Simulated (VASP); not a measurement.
# HfRh3 (Pm-3m) in VASP: notebook, part 2 of 2

VASP 6.6.1.

## Step 3: Single point, r2SCAN

This run uses another cell than the first one, of 14.96 Å³/atom, 1.042 times its volume.

Contents of POSCAR:

```
HfRh3
1.0
    3.9110000000      0.0000000000      0.0000000000
    0.0000000000      3.9110000000      0.0000000000
    0.0000000000      0.0000000000      3.9110000000
Hf Rh
1 3
Direct
    0.0000000000      0.0000000000      0.0000000000
    0.0000000000      0.5000000000      0.5000000000
    0.5000000000      0.0000000000      0.5000000000
    0.5000000000      0.5000000000      0.0000000000
```

Contents of INCAR.step1:

```
PREC = Accurate
ENCUT = 520
ISMEAR = 1
SIGMA = 0.15
LREAL = F
LASPH = T
NELM = 60
NBANDS = 36
GGA = PE
ALGO = Normal
EDIFF = 1E-4
LWAVE = T
LCHARG = F
```

Contents of INCAR.step2:

```
PREC = Accurate
ENCUT = 520
EDIFF = 1E-7
ISMEAR = 1
SIGMA = 0.15
LREAL = F
LASPH = T
NELM = 60
ALGO = Normal
ISIF = 2
LWAVE = F
LCHARG = F
METAGGA = R2SCAN
LMIXTAU = T
NBANDS = 36
ISTART = 1
```

Contents of KPOINTS:

```
regular mesh
0
Gamma
  6 6 6
```

Potentials or basis: VASP PAW PBE potentials, release 64 (Hf_pv, Rh_pv).

Command:

```console
> cat potpaw_PBE.64/Hf_pv/POTCAR potpaw_PBE.64/Rh_pv/POTCAR > POTCAR
> cp INCAR.step1 INCAR
> mpirun -np 1 vasp_std > vasp.out
> cp INCAR.step2 INCAR
> mpirun -np 1 vasp_std > vasp.out
```

Run time: 2 min. Hardware: 1 thread of Intel Xeon Platinum 8488C (Sapphire Rapids), shared host; peak memory 0.19 GiB.

The run converged. Its results:

```yaml
Free_energy: -120.7587 eV
Pressure: 0.4 GPa
```

Levels at points of the mesh, in eV from the Fermi level:
| k point | band 25 | band 26 | band 27 | band 28 | band 29 | band 30 |
| --- | --- | --- | --- | --- | --- | --- |
| (0.00, 0.00, 0.00) | 0.66 | 1.20 | 1.20 | 1.20 | 3.83 | 3.83 |
| (0.50, 0.00, 0.00) | -1.18 | -1.18 | -1.09 | -0.07 | 1.21 | 2.10 |
| (0.50, 0.50, 0.00) | -1.57 | -1.57 | -1.44 | -1.04 | -0.72 | 2.89 |
| (0.50, 0.50, 0.50) | 0.77 | 0.77 | 0.77 | 1.03 | 1.39 | 1.39 |

Caveat: the PAW data sets were made with another functional, which shifts forces and pressure a little; spin-orbit coupling is left out, which moves the levels of the heavy elements.

## Step 4: Single point, r2SCAN

This run uses another cell than the first one, of 15.55 Å³/atom, 1.083 times its volume.

Contents of POSCAR:

```
HfRh3
1.0
    3.9624664283      0.0000000000      0.0000000000
    0.0000000000      3.9624664283      0.0000000000
    0.0000000000      0.0000000000      3.9624664283
Hf Rh
1 3
Direct
    0.0000000000      0.0000000000      0.0000000000
    0.0000000000      0.5000000000      0.5000000000
    0.5000000000      0.0000000000      0.5000000000
    0.5000000000      0.5000000000      0.0000000000
```

Contents of INCAR.step1:

```
SYSTEM = HfRh3
ALGO = Normal
EDIFF = 1E-4
ENCUT = 520
GGA = PE
ISMEAR = 1
LASPH = .True.
LCHARG = .False.
LREAL = .False.
LWAVE = .True.
NBANDS = 36
NELM = 60
PREC = Accurate
SIGMA = 0.15
```

Contents of INCAR.step2:

```
SYSTEM = HfRh3
ALGO = Normal
EDIFF = 1E-6
ENCUT = 520
ISIF = 2
ISMEAR = 1
ISTART = 1
LASPH = .True.
LCHARG = .True.
LELF = .True.
LMIXTAU = .True.
LREAL = .False.
LVHAR = .True.
LWAVE = .False.
METAGGA = R2SCAN
NBANDS = 36
NELM = 60
PREC = Accurate
SIGMA = 0.15
```

Contents of KPOINTS:

```
k-points
0
Gamma
  6 6 6
  0 0 0
```

Command:

```console
> cat potpaw_PBE.64/Hf_pv/POTCAR potpaw_PBE.64/Rh_pv/POTCAR > POTCAR
> cp INCAR.step1 INCAR
> mpirun -np 1 vasp_std > vasp.out
> cp INCAR.step2 INCAR
> mpirun -np 1 vasp_std > vasp.out
```

Run time: 94 s. Hardware: 1 thread of Intel Xeon Platinum 8488C (Sapphire Rapids), shared host; peak memory 0.19 GiB.

The run converged. Its results:

```
Free energy : -120.6994 eV
Pressure    : -8.2 GPa
```

Levels at points of the mesh, in eV from the Fermi level:
| k point | band 26 | band 27 | band 28 | band 29 | band 30 | band 31 |
| --- | --- | --- | --- | --- | --- | --- |
| (0.00, 0.00, 0.00) | 1.12 | 1.12 | 1.12 | 3.68 | 3.68 | 3.68 |
| (0.50, 0.00, 0.00) | -1.12 | -1.02 | -0.08 | 1.13 | 2.05 | 2.05 |
| (0.50, 0.50, 0.00) | -1.48 | -1.34 | -0.99 | -0.67 | 2.80 | 2.80 |
| (0.50, 0.50, 0.50) | 0.72 | 0.72 | 1.07 | 1.30 | 1.30 | 1.30 |

Caveat: the PAW data sets were made with another functional, which shifts forces and pressure a little; spin-orbit coupling is left out, which moves the levels of the heavy elements.

## Step 5: Single point, r2SCAN

This run uses another cell than the first one, of 16.15 Å³/atom, 1.125 times its volume.

Contents of POSCAR:

```
HfRh3
1.0
    4.0126295565      0.0000000000      0.0000000000
    0.0000000000      4.0126295565      0.0000000000
    0.0000000000      0.0000000000      4.0126295565
Hf Rh
1 3
Direct
    0.0000000000      0.0000000000      0.0000000000
    0.0000000000      0.5000000000      0.5000000000
    0.5000000000      0.0000000000      0.5000000000
    0.5000000000      0.5000000000      0.0000000000
```

Contents of INCAR.step1:

```
ALGO = Normal
EDIFF = 1E-4
ENCUT = 520
GGA = PE
ISMEAR = 1
LASPH = True
LCHARG = False
LREAL = False
LWAVE = True
NBANDS = 36
NELM = 100
PREC = Accurate
SIGMA = 0.15
```

Contents of INCAR.step2:

```
ALGO = Normal
EDIFF = 1E-7
ENCUT = 520
ISIF = 2
ISMEAR = 1
ISTART = 1
LASPH = True
LCHARG = False
LMIXTAU = True
LREAL = False
LWAVE = False
METAGGA = R2SCAN
NBANDS = 36
NELM = 100
PREC = Accurate
SIGMA = 0.15
```

Contents of KPOINTS:

```
k-points
0
Gamma
  6 6 6
```

Command:

```console
> cat potpaw_PBE.64/Hf_pv/POTCAR potpaw_PBE.64/Rh_pv/POTCAR > POTCAR
> cp INCAR.step1 INCAR
> mpirun -np 1 vasp_std > vasp.out
> cp INCAR.step2 INCAR
> mpirun -np 1 vasp_std > vasp.out
```

It took 1.8 min on 1 thread of Intel Xeon Platinum 8488C (Sapphire Rapids), shared host; peak memory 0.19 GiB.

The run converged. Its results:

* Free energy: -120.5241 eV
* Pressure: -15.1 GPa

Levels at points of the mesh, in eV from the Fermi level:
```tsv
k point	band 25	band 26	band 27	band 28	band 29	band 30	band 31	band 32
(0.00, 0.00, 0.00)	0.57	1.05	1.05	1.05	3.55	3.55	3.55	4.04
(0.50, 0.00, 0.00)	-1.06	-1.06	-0.96	-0.09	1.05	2.00	2.00	3.08
(0.50, 0.50, 0.00)	-1.40	-1.40	-1.26	-0.94	-0.63	2.72	2.72	2.93
(0.50, 0.50, 0.50)	0.67	0.67	0.67	1.10	1.23	1.23	1.23	3.39
```

Caveat: the PAW data sets were made with another functional, which shifts forces and pressure a little; spin-orbit coupling is left out, which moves the levels of the heavy elements.

## Step 6: Single point, r2SCAN

This run uses another cell than the first one, of 16.75 Å³/atom, 1.167 times its volume.

Contents of POSCAR:

```
HfRh3
1.0
    4.0615688865      0.0000000000      0.0000000000
    0.0000000000      4.0615688865      0.0000000000
    0.0000000000      0.0000000000      4.0615688865
Hf Rh
1 3
Direct
    0.0000000000      0.0000000000      0.0000000000
    0.0000000000      0.5000000000      0.5000000000
    0.5000000000      0.0000000000      0.5000000000
    0.5000000000      0.5000000000      0.0000000000
```

Contents of INCAR.step1:

```
SYSTEM = HfRh3
ALGO     = Normal         ! electronic algorithm
EDIFF    = 1E-4           ! SCF threshold, eV
ENCUT    = 520            ! plane-wave cutoff, eV
GGA      = PE             ! functional
ISMEAR   = 1              ! smearing method
LASPH    = .TRUE.         ! aspherical terms in the spheres
LCHARG   = .FALSE.        ! write CHGCAR
LREAL    = .FALSE.        ! projectors in reciprocal space
LWAVE    = .TRUE.         ! write WAVECAR
NBANDS   = 36             ! bands
NELM     = 100            ! most SCF steps
PREC     = Accurate       ! precision mode
SIGMA    = 0.15           ! smearing width, eV
```

Contents of INCAR.step2:

```
SYSTEM = HfRh3
ALGO     = Normal         ! electronic algorithm
EDIFF    = 1E-7           ! SCF threshold, eV
ENCUT    = 520            ! plane-wave cutoff, eV
ISIF     = 2              ! what is computed and relaxed
ISMEAR   = 1              ! smearing method
ISTART   = 1            
LASPH    = .TRUE.         ! aspherical terms in the spheres
LCHARG   = .TRUE.         ! write CHGCAR
LELF     = .TRUE.         ! ELF
LMIXTAU  = .TRUE.       
LREAL    = .FALSE.        ! projectors in reciprocal space
LVHAR    = .TRUE.       
LWAVE    = .FALSE.        ! write WAVECAR
METAGGA  = R2SCAN         ! meta-GGA
NBANDS   = 36             ! bands
NELM     = 100            ! most SCF steps
PREC     = Accurate       ! precision mode
SIGMA    = 0.15           ! smearing width, eV
```

Contents of KPOINTS:

```
k-points
0
G
  6 6 6
  0 0 0
```

Potentials or basis: VASP PAW PBE potentials, release 64 (Hf_pv, Rh_pv).

Command:

```console
> cat potpaw_PBE.64/Hf_pv/POTCAR potpaw_PBE.64/Rh_pv/POTCAR > POTCAR
> cp INCAR.step1 INCAR
> mpirun -np 1 vasp_std > vasp.out
> cp INCAR.step2 INCAR
> mpirun -np 1 vasp_std > vasp.out
```

Wall time 1.8 min (1 thread of Intel Xeon Platinum 8488C (Sapphire Rapids), shared host); peak memory 0.19 GiB.

Results (log left out):

| Item | Value |
| --- | --- |
| Free energy | -120.2566 eV |
| Pressure | -20.6 GPa |

Levels at points of the mesh, in eV from the Fermi level:
| k point | band 25 | band 26 | band 27 | band 28 | band 29 | band 30 | band 31 | band 32 |
| --- | --- | --- | --- | --- | --- | --- | --- | --- |
| (0.00, 0.00, 0.00) | 0.53 | 0.98 | 0.98 | 0.98 | 3.44 | 3.44 | 3.44 | 3.87 |
| (0.50, 0.00, 0.00) | -1.01 | -1.01 | -0.92 | -0.10 | 0.98 | 1.95 | 1.95 | 2.97 |
| (0.50, 0.50, 0.00) | -1.33 | -1.33 | -1.18 | -0.90 | -0.60 | 2.63 | 2.63 | 2.77 |
| (0.50, 0.50, 0.50) | 0.62 | 0.62 | 0.62 | 1.14 | 1.16 | 1.16 | 1.16 | 3.23 |

Caveat: the PAW data sets were made with another functional, which shifts forces and pressure a little; spin-orbit coupling is left out, which moves the levels of the heavy elements.

## Step 7: Summary

| cell | gap on the mesh (eV) | pressure (GPa) |
| --- | --- | --- |
| a = 3.858 Å, 4 atoms | none | 11.3 |
| a = 3.911 Å, 4 atoms | none | 0.4 |
| a = 3.962 Å, 4 atoms | none | -8.2 |
| a = 4.013 Å, 4 atoms | none | -15.1 |
| a = 4.062 Å, 4 atoms | none | -20.6 |

Alike in all rows: task single point; level r2SCAN; potentials or basis VASP PAW PBE potentials, release 64 (Hf_pv, Rh_pv); no spin polarisation; k mesh 6 × 6 × 6; cutoff (eV) 520; smearing methfessel-paxton 0.15 eV.

Caveats: the PAW data sets were made with another functional, which shifts forces and pressure a little; spin-orbit coupling is left out, which moves the levels of the heavy elements.

Absolute energies hang on the potentials; compare differences alone.
